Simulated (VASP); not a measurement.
# Relaxed cell of NiSe (Sederholmite): a test of cutoff and mesh, part 2 of 2

How far does the relaxed cell of NiSe (Sederholmite) depend on cutoff and k mesh? The starting structure is a measured crystal structure from the Crystallography Open Database. The first relaxation on each setting starts from this cell expanded by 3 % in volume.

VASP 6.6.1.

Results so far: reference 14.73 Å³ an atom; a cutoff of 270 eV 14.62 Å³ an atom.

## Step 4: Relaxation with a 6×6×4 mesh

Level of this step: PBEsol, spin-polarised from an antiferromagnetic start; plane waves and PAW (Se, Ni) (VASP).

Against step 2 the input has a 6×6×4 mesh. This run starts from the cell of an earlier relaxation, which isn't shown; the restart sets up the plane waves anew.

File INCAR:

```
SYSTEM = NiSe
PREC = Accurate
ENCUT = 450
EDIFF = 1E-06
NELM = 100
ISMEAR = 0
SIGMA = 0.05
LREAL = .FALSE.
ALGO = Normal
GGA = PS
NBANDS = 24
ISPIN = 2
MAGMOM = 0 0 1 -1
LASPH = .TRUE.
LMAXMIX = 4
LORBIT = 11
LWAVE = .FALSE.
LCHARG = .FALSE.
KPAR = 8
IBRION = 2
NSW = 50
ISIF = 3
EDIFFG = -0.006
```

File POSCAR:

```
NiSe
1.0
    3.6482998834      0.0000000000      0.0000000000
   -1.8241499418      3.1595203797      0.0000000000
    0.0000000000      0.0000000000      5.1094951761
Se Ni
2 2
Direct
    0.6666666667      0.3333333333      0.7500000000
    0.3333333333      0.6666666667      0.2500000000
    0.0000000000      0.0000000000      0.5000000000
    0.0000000000      0.0000000000      0.0000000000
```

File KPOINTS:

```
Automatic mesh
0
Gamma
6 6 4
0 0 0
```

The projector-augmented-wave data sets are Se and Ni (PBE family, release 64).

Launch:

```sh
$ mpirun -np 8 vasp_std
```

Output:

```text
[... set-up lines as in an earlier step ...]
 entering main loop
       N       E                     dE             d eps       ncg     rms          rms(c)
DAV:   1     0.192807918087E+03    0.19281E+03   -0.12866E+04  2024   0.135E+03
DAV:   2    -0.795925282809E+01   -0.20077E+03   -0.18757E+03  2088   0.289E+02
DAV:   3    -0.223857795953E+02   -0.14427E+02   -0.13740E+02  2616   0.886E+01
DAV:   4    -0.227102940772E+02   -0.32451E+00   -0.32414E+00  2216   0.134E+01
[...]
DAV:  14    -0.211539319559E+02   -0.47916E-05   -0.17275E-05  2976   0.109E-01    0.156E-02
DAV:  15    -0.211539357324E+02   -0.37766E-05   -0.73834E-06  3000   0.423E-02    0.132E-02
DAV:  16    -0.211539363788E+02   -0.64633E-06   -0.22775E-07  1152   0.105E-02
   1 F= -.21153936E+02 E0= -.21149663E+02  d E =-.211539E+02  mag=    -0.0000
[...]
N       E                     dE             d eps       ncg     rms          rms(c)
DAV:   1    -0.211544011451E+02   -0.46541E-03   -0.51745E-03  2160   0.103E+00    0.199E-01
[...]
DAV:   4    -0.211539142363E+02    0.15254E-04   -0.11691E-04  2240   0.853E-02    0.169E-02
DAV:   5    -0.211539128174E+02    0.14189E-05   -0.59618E-06  2512   0.462E-02    0.103E-02
DAV:   6    -0.211539137362E+02   -0.91884E-06   -0.12074E-06  1128   0.263E-02
   2 F= -.21153914E+02 E0= -.21149603E+02  d E =0.226425E-04  mag=    -0.0000
 trial-energy change:    0.000023  1 .order    0.000025   -0.000031    0.000081
 step:   0.2746(harm=  0.2746)  dis= 0.00000  next Energy=   -21.153941 (dE=-0.422E-05)
[...]
N       E                     dE             d eps       ncg     rms          rms(c)
DAV:   1    -0.211541976770E+02   -0.28486E-03   -0.26722E-03  2152   0.739E-01    0.142E-01
DAV:   2    -0.211543961981E+02   -0.19852E-03   -0.26985E-03  2288   0.104E+00    0.166E-01
DAV:   3    -0.211539542291E+02    0.44197E-03   -0.10030E-03  2288   0.670E-01    0.294E-02
DAV:   4    -0.211539445526E+02    0.96765E-05   -0.58653E-05  2144   0.565E-02    0.119E-02
DAV:   5    -0.211539434550E+02    0.10976E-05   -0.14666E-06  1528   0.231E-02    0.581E-03
DAV:   6    -0.211539435441E+02   -0.89063E-07   -0.10779E-06  1088   0.149E-02
   3 F= -.21153944E+02 E0= -.21149595E+02  d E =-.716529E-05  mag=     0.0000
[...]
reached required accuracy - stopping structural energy minimisation
```

The job ended after 21 s (8 MPI ranks of AMD EPYC 9R14 (Zen 4), shared host; peak memory 1.7 GiB; 2.7 min of CPU time).

OUTCAR, selected parts (step 4):

```text
  Total        0.0108839      0.0108839      0.0044496     -0.0000000     -0.0000000     -0.0000000
  in kB        0.2961644      0.2961644      0.1210779     -0.0000000     -0.0000000     -0.0000000
  external PRESSURE =       0.2378023 kB  Pullay stress =       0.0000000 kB

 POSITION                                       TOTAL-FORCE (eV/Angst)
 -----------------------------------------------------------------------------------
      1.82398      1.05308      3.83172        -0.000000      0.000000     -0.000000
     -0.00000      2.10615      1.27724         0.000000      0.000000      0.000000
      0.00000      0.00000      2.55448        -0.000000     -0.000000     -0.000000
      0.00000      0.00000      0.00000        -0.000000     -0.000000     -0.000000
 -----------------------------------------------------------------------------------
    total drift:                               -0.000000      0.000000      0.000000

  FREE ENERGIE OF THE ION-ELECTRON SYSTEM (eV)
  ---------------------------------------------------
  free  energy   TOTEN  =       -21.1539435441 eV

  energy  without entropy=      -21.1452463873  energy(sigma->0) =      -21.14959497

 magnetization (x)
# of ion       s       p       d       tot
------------------------------------------
    1        0.000   0.000   0.000   0.000
    2        0.000   0.000   0.000   0.000
    3       -0.001  -0.002   0.055   0.053
    4        0.001   0.002  -0.055  -0.053
--------------------------------------------------
tot          0.000   0.000   0.000   0.000

[... 1 part as in an earlier step ...]

[... 3 further parts left out ...]
[key lines of the parts left out:]
E-fermi :   7.8223
```

With a 6×6×4 mesh the cell ends at 14.720 Å³ an atom, -0.08 % from the reference.

## Step 5: Relaxation with a cutoff of 600 eV

Against step 2 the input has ENCUT = 600. This run starts from the cell of an earlier relaxation, which isn't shown; the restart sets up the plane waves anew.

INCAR, as its differences from that of step 4:

```diff
@@ -2,3 +2,3 @@
 PREC = Accurate
-ENCUT = 450
+ENCUT = 600
 EDIFF = 1E-06
```

File POSCAR:

```
NiSe
1.0
    3.6495705259      0.0000000000      0.0000000000
   -1.8247852630      3.1606207883      0.0000000000
    0.0000000000      0.0000000000      5.1109768403
Se Ni
2 2
Direct
    0.6666666667      0.3333333333      0.7500000000
    0.3333333333      0.6666666667      0.2500000000
    0.0000000000      0.0000000000      0.5000000000
    0.0000000000      0.0000000000      0.0000000000
```

File KPOINTS:

```
Automatic mesh
0
Gamma
12 12 6
0 0 0
```

Launch:

```sh
$ mpirun -np 8 vasp_std
```

Output:

```text
[... set-up lines as in an earlier step ...]
 entering main loop
       N       E                     dE             d eps       ncg     rms          rms(c)
DAV:   1     0.218398632951E+03    0.21840E+03   -0.15469E+04  7320   0.168E+03
DAV:   2    -0.501318868945E+01   -0.22341E+03   -0.20876E+03  7608   0.329E+02
DAV:   3    -0.223009351747E+02   -0.17288E+02   -0.16503E+02  9440   0.103E+02
DAV:   4    -0.227101106086E+02   -0.40918E+00   -0.40830E+00  7920   0.153E+01
[...]
DAV:  14    -0.211645212435E+02   -0.78214E-06   -0.11445E-05 11048   0.892E-02    0.148E-02
DAV:  15    -0.211645240356E+02   -0.27922E-05   -0.55612E-06 10488   0.456E-02    0.826E-03
DAV:  16    -0.211645247280E+02   -0.69233E-06   -0.74941E-07  4360   0.232E-02
   1 F= -.21164525E+02 E0= -.21161826E+02  d E =-.211645E+02  mag=    -0.0000
[...]
N       E                     dE             d eps       ncg     rms          rms(c)
DAV:   1    -0.211647016584E+02   -0.17762E-03   -0.22383E-03  8280   0.638E-01    0.121E-01
[...]
DAV:   3    -0.211645272266E+02    0.31366E-03   -0.71493E-04  8512   0.570E-01    0.267E-02
DAV:   4    -0.211645191692E+02    0.80574E-05   -0.50219E-05  8128   0.505E-02    0.929E-03
DAV:   5    -0.211645180853E+02    0.10839E-05   -0.16310E-06  5720   0.249E-02    0.339E-03
DAV:   6    -0.211645180728E+02    0.12488E-07   -0.12528E-06  4024   0.921E-03
   2 F= -.21164518E+02 E0= -.21161820E+02  d E =0.665519E-05  mag=    -0.0000
 trial-energy change:    0.000007  1 .order    0.000000   -0.000016    0.000017
 step:   0.2693(harm=  0.4879)  dis= 0.00000  next Energy=   -21.164527 (dE=-0.209E-05)
[...]
N       E                     dE             d eps       ncg     rms          rms(c)
DAV:   1    -0.211646240205E+02   -0.10594E-03   -0.12067E-03  8232   0.470E-01    0.877E-02
DAV:   2    -0.211646963431E+02   -0.72323E-04   -0.10223E-03  8440   0.632E-01    0.102E-01
DAV:   3    -0.211645311147E+02    0.16523E-03   -0.37737E-04  8480   0.414E-01    0.194E-02
DAV:   4    -0.211645262148E+02    0.48999E-05   -0.25723E-05  8248   0.374E-02    0.647E-03
DAV:   5    -0.211645256138E+02    0.60104E-06   -0.75447E-07  4200   0.172E-02
   3 F= -.21164526E+02 E0= -.21161828E+02  d E =-.885825E-06  mag=    -0.0000
[...]
reached required accuracy - stopping structural energy minimisation
```

It took 62 s on 8 MPI ranks; peak memory 3 GiB.

Parts of OUTCAR (step 5):

```text
  Total        0.0092068      0.0092068     -0.0120558     -0.0000000      0.0000000      0.0000000
  in kB        0.2502510      0.2502510     -0.3276896     -0.0000000      0.0000000      0.0000000
  external PRESSURE =       0.0576041 kB  Pullay stress =       0.0000000 kB

 POSITION                                       TOTAL-FORCE (eV/Angst)
 -----------------------------------------------------------------------------------
      1.82473      1.05351      3.83280        -0.000000     -0.000000     -0.000000
     -0.00000      2.10701      1.27760         0.000000     -0.000000      0.000000
     -1.82473      3.16052      2.55520         0.000000     -0.000000     -0.000000
     -1.82473      3.16052      5.11041         0.000000      0.000000     -0.000000
 -----------------------------------------------------------------------------------
    total drift:                               -0.000000      0.000000      0.000000

  FREE ENERGIE OF THE ION-ELECTRON SYSTEM (eV)
  ---------------------------------------------------
  free  energy   TOTEN  =       -21.1645256138 eV

  energy  without entropy=      -21.1591296061  energy(sigma->0) =      -21.16182761

[... 3 parts as in an earlier step ...]

[... 2 further parts left out ...]
[key lines of the parts left out:]
E-fermi :   7.8385
```

With a cutoff of 600 eV the cell ends at 14.736 Å³ an atom, +0.03 % from the reference.

## Step 6: Relaxation with a 15×15×10 mesh

Against step 2 the input has a 15×15×10 mesh. This run starts from the cell of an earlier relaxation, which isn't shown; the restart sets up the plane waves anew.

INCAR, as its differences from that of step 5:

```diff
@@ -2,3 +2,3 @@
 PREC = Accurate
-ENCUT = 600
+ENCUT = 450
 EDIFF = 1E-06
```

File POSCAR:

```
NiSe
1.0
    3.6520034888      0.0000000000      0.0000000000
   -1.8260017445      3.1627277961      0.0000000000
    0.0000000000      0.0000000000      5.1060655033
Se Ni
2 2
Direct
    0.6666666667      0.3333333333      0.7500000000
    0.3333333333      0.6666666667      0.2500000000
    0.0000000000      0.0000000000      0.5000000000
    0.0000000000      0.0000000000      0.0000000000
```

File KPOINTS:

```
Automatic mesh
0
Gamma
15 15 10
0 0 0
```

Launch:

```sh
$ mpirun -np 8 vasp_std
```

Output:

```text
[... set-up lines as in an earlier step ...]
 entering main loop
       N       E                     dE             d eps       ncg     rms          rms(c)
DAV:   1     0.193589412455E+03    0.19359E+03   -0.12813E+04 15600   0.134E+03
DAV:   2    -0.800479576185E+01   -0.20159E+03   -0.18836E+03 16160   0.292E+02
DAV:   3    -0.223926433669E+02   -0.14388E+02   -0.13809E+02 19904   0.895E+01
DAV:   4    -0.227070194331E+02   -0.31438E+00   -0.31387E+00 17176   0.133E+01
[...]
DAV:  13    -0.211748071687E+02   -0.12310E-04   -0.55555E-05 17120   0.675E-02    0.241E-02
DAV:  14    -0.211748041843E+02    0.29843E-05   -0.39903E-06 18568   0.476E-02    0.949E-03
DAV:  15    -0.211748039697E+02    0.21462E-06   -0.35330E-06 15824   0.316E-02
   1 F= -.21174804E+02 E0= -.21172861E+02  d E =-.211748E+02  mag=    -0.0000
[...]
N       E                     dE             d eps       ncg     rms          rms(c)
DAV:   1    -0.211762864861E+02   -0.14823E-02   -0.16133E-02 16424   0.181E+00    0.345E-01
[...]
DAV:   4    -0.211748005280E+02    0.56551E-04   -0.35850E-04 16656   0.129E-01    0.252E-02
DAV:   5    -0.211747929284E+02    0.75996E-05   -0.12408E-05 22480   0.624E-02    0.901E-03
DAV:   6    -0.211747922453E+02    0.68312E-06   -0.45323E-06 16320   0.154E-02
   2 F= -.21174792E+02 E0= -.21172850E+02  d E =0.117244E-04  mag=     0.0000
 trial-energy change:    0.000012  1 .order    0.000005   -0.000096    0.000105
 step:   0.4250(harm=  0.4775)  dis= 0.00000  next Energy=   -21.174824 (dE=-0.199E-04)
[...]
N       E                     dE             d eps       ncg     rms          rms(c)
DAV:   1    -0.211753194085E+02   -0.52648E-03   -0.53565E-03 16320   0.105E+00    0.199E-01
DAV:   2    -0.211757099079E+02   -0.39050E-03   -0.53701E-03 17752   0.146E+00    0.231E-01
DAV:   3    -0.211748423087E+02    0.86760E-03   -0.19919E-03 17728   0.942E-01    0.401E-02
DAV:   4    -0.211748231089E+02    0.19200E-04   -0.11629E-04 16496   0.734E-02    0.143E-02
DAV:   5    -0.211748205311E+02    0.25778E-05   -0.41158E-06 19480   0.364E-02    0.503E-03
DAV:   6    -0.211748204432E+02    0.87950E-07   -0.14800E-06  8432   0.928E-03
   3 F= -.21174820E+02 E0= -.21172878E+02  d E =-.164735E-04  mag=     0.0000
[...]
reached required accuracy - stopping structural energy minimisation
```

Run time: 79 s. Hardware: 8 MPI ranks; peak memory 3.2 GiB; 10 min of CPU time.

From OUTCAR (step 6):

```text
  Total        0.0091216      0.0091216      0.0006103     -0.0000000     -0.0000000      0.0000000
  in kB        0.2479970      0.2479970      0.0165926     -0.0000000     -0.0000000      0.0000000
  external PRESSURE =       0.1708622 kB  Pullay stress =       0.0000000 kB

 POSITION                                       TOTAL-FORCE (eV/Angst)
 -----------------------------------------------------------------------------------
      1.82555      1.05398      3.82842        -0.000000     -0.000000      0.000000
     -0.00000      2.10796      1.27614         0.000000      0.000000      0.000000
     -1.82555      3.16195      2.55228         0.000000      0.000000      0.000000
      0.00000      0.00000      0.00000         0.000000      0.000000      0.000000
 -----------------------------------------------------------------------------------
    total drift:                               -0.000000      0.000000     -0.000000

  FREE ENERGIE OF THE ION-ELECTRON SYSTEM (eV)
  ---------------------------------------------------
  free  energy   TOTEN  =       -21.1748204432 eV

  energy  without entropy=      -21.1709353250  energy(sigma->0) =      -21.17287788

 magnetization (x)
# of ion       s       p       d       tot
------------------------------------------
    1        0.000   0.000   0.000   0.000
    2        0.000   0.000   0.000   0.000
    3        0.000   0.000   0.000   0.000
    4       -0.000  -0.000  -0.000  -0.000
--------------------------------------------------
tot          0.000   0.000   0.000   0.000

[... 1 part as in an earlier step ...]

[... 3 further parts left out ...]
[key lines of the parts left out:]
E-fermi :   7.8631
```

With a 15×15×10 mesh the cell ends at 14.733 Å³ an atom, +0.01 % from the reference.

## Step 7: Comparison

```
               run  volume (Å³/atom)  change (%)  pressure left (GPa)  core minutes
         reference            14.732           -                 0.03          25.7
a cutoff of 270 eV            14.617       -0.78                  0.0          12.3
      a 6×6×4 mesh             14.72       -0.08                 0.02          10.4
a cutoff of 600 eV            14.736        0.03                 0.01          33.6
   a 15×15×10 mesh            14.733        0.01                 0.02          38.4
```

Core minutes are wall time times ranks, summed over the relaxations behind a row (those for a bulk modulus apart), on shared hosts.

## Step 8: Summary of results

```
volume of the reference                          : 14.73 Å³/atom
volume against the reference, a cutoff of 270 eV : -0.78 %
volume against the reference, a 6×6×4 mesh       : -0.08 %
volume against the reference, a cutoff of 600 eV : +0.03 %
volume against the reference, a 15×15×10 mesh    : +0.01 %
```

In words: The volume moves most with a cutoff of 270 eV: -0.78 % against the reference (450 eV, 12×12×6 mesh). On finer settings it changes by +0.03 % with a cutoff of 600 eV and +0.01 % with a 15×15×10 mesh. The relaxations stop with up to 0.03 GPa left, which at a bulk modulus of 50 GPa, to name a scale, is 0.07 % of the volume, and more along a soft axis. That understates it: a restart alone still moved the volume by up to 0.6 %. A cell that shrinks at the lower cutoff is the usual mark of Pulay stress, the error that a plane-wave basis makes when it is kept while the volume changes. Further runs on this material are not shown.

[Lines on the potential files, build, host, timing and source positions are cut from VASP's logs without a mark.]

[Logs are printed without paths, hosts, clocks, repeated set-up lines and the standing remarks that a program may print on its own settings, such as how far it seeks lower states.]

[Hosts, paths, dates, database ids (printed as entryN), source tags and the programs' standing remarks are cut or masked in the printed files.]
